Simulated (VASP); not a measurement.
Wanted: the native input for a VASP 6.6.1 run.

| Quantity | Value |
| --- | --- |
| Task | single point |
| Functional | PBEsol |
| Potentials or basis | VASP PAW PBE potentials, release 64 (Rb_sv, Tl_d) |
| Cutoff | 520 eV |
| k mesh | 5 × 5 × 5 |
| Occupations | methfessel-paxton, width 0.05 eV |
| Spin | no spin polarisation |
| Dipole correction | no |
| Further INCAR settings | ALGO = Normal; EDIFF = 1e-07; NBANDS = 32 |

The structure of RbTl3 lies in POSCAR:

```
RbTl3
1.0
    0.0000000000      3.9634056924      3.9634056924
    3.9634056924      0.0000000000      3.9634056924
    3.9634056924      3.9634056924      0.0000000000
Rb Tl
1 3
Direct
    0.0000000000      0.0000000000      0.0000000000
    0.2500000000      0.2500000000      0.2500000000
    0.7500000000      0.7500000000      0.7500000000
    0.5000000000      0.5000000000      0.5000000000
```

One way to write it, as run:

INCAR

```
PREC = Accurate
ENCUT = 520
EDIFF = 1E-7
ISMEAR = 1
SIGMA = 0.05
LREAL = False
LASPH = True
NELM = 80
ALGO = Normal
ISIF = 2
LWAVE = False
LCHARG = False
GGA = PS
NBANDS = 32
```

KPOINTS

```
regular mesh
0
Gamma
  5 5 5
```

Potentials or basis: VASP PAW PBE potentials, release 64 (Rb_sv, Tl_d).

Run with:

```sh
$ cat potpaw_PBE.64/Rb_sv/POTCAR potpaw_PBE.64/Tl_d/POTCAR > POTCAR
$ mpirun -np 1 vasp_std > vasp.out
```

Results of the run:

| Item | Value |
| --- | --- |
| Pressure | 0.0 GPa |
| Band gap on the k mesh | zero (bands 24 and 25 overlap by 0.05 eV) |

Caveat: the PAW data sets were made with another functional, which shifts forces and pressure a little; spin-orbit coupling is left out, which moves the levels of the heavy elements.

Wall time 58 s on 1 thread of Intel Xeon 8259CL (shared host), peak memory 0.26 GiB.
